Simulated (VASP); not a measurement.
A run of VASP 6.6.1:

Contents of INCAR:

```
ALGO = Normal ; EDIFF = 1E-6
EDIFFG = -0.01 ; ENCUT = 600
GGA = PS ; GGA_COMPAT = F
IBRION = 2 ; ISIF = 3
ISMEAR = -1 ; LASPH = T
LCHARG = F ; LMAXMIX = 4
LNONCOLLINEAR = T ; LORBIT = 11
LREAL = F ; LSORBIT = T
LWAVE = F ; MAGMOM = 0 0 0 0 0 0
NELM = 80 ; NSW = 40
PREC = Accurate ; SIGMA = 0.05
```

Contents of KPOINTS:

```
k-points
0
Gamma
  6 6 6
```

POSCAR

```
YCu
1.0
    3.4581153900      0.0000000000      0.0000000000
    0.0000000000      3.4581153900      0.0000000000
    0.0000000000      0.0000000000      3.4581153900
Y Cu
1 1
Direct
    0.0000000000      0.0000000000      0.0000000000
    0.5000000000      0.5000000000      0.5000000000
```

Potentials or basis: VASP PAW PBE potentials, release 64 (Y_sv, Cu).

Launch:

```console
$ cat potpaw_PBE.64/Y_sv/POTCAR potpaw_PBE.64/Cu/POTCAR > POTCAR
$ mpirun -np 1 vasp_ncl > vasp.out
```

Hardware: 1 thread of Intel(R) Xeon(R) Platinum 8375C CPU @ 2.90GHz (Ice Lake), on a shared host.

Estimate the wall time of this run.

It took 8.9 min on 1 thread of Intel(R) Xeon(R) Platinum 8375C CPU @ 2.90GHz (Ice Lake), on a shared host, peak memory 0.3 GiB. Counts: scf iterations 57, k points 20, ion steps 6.
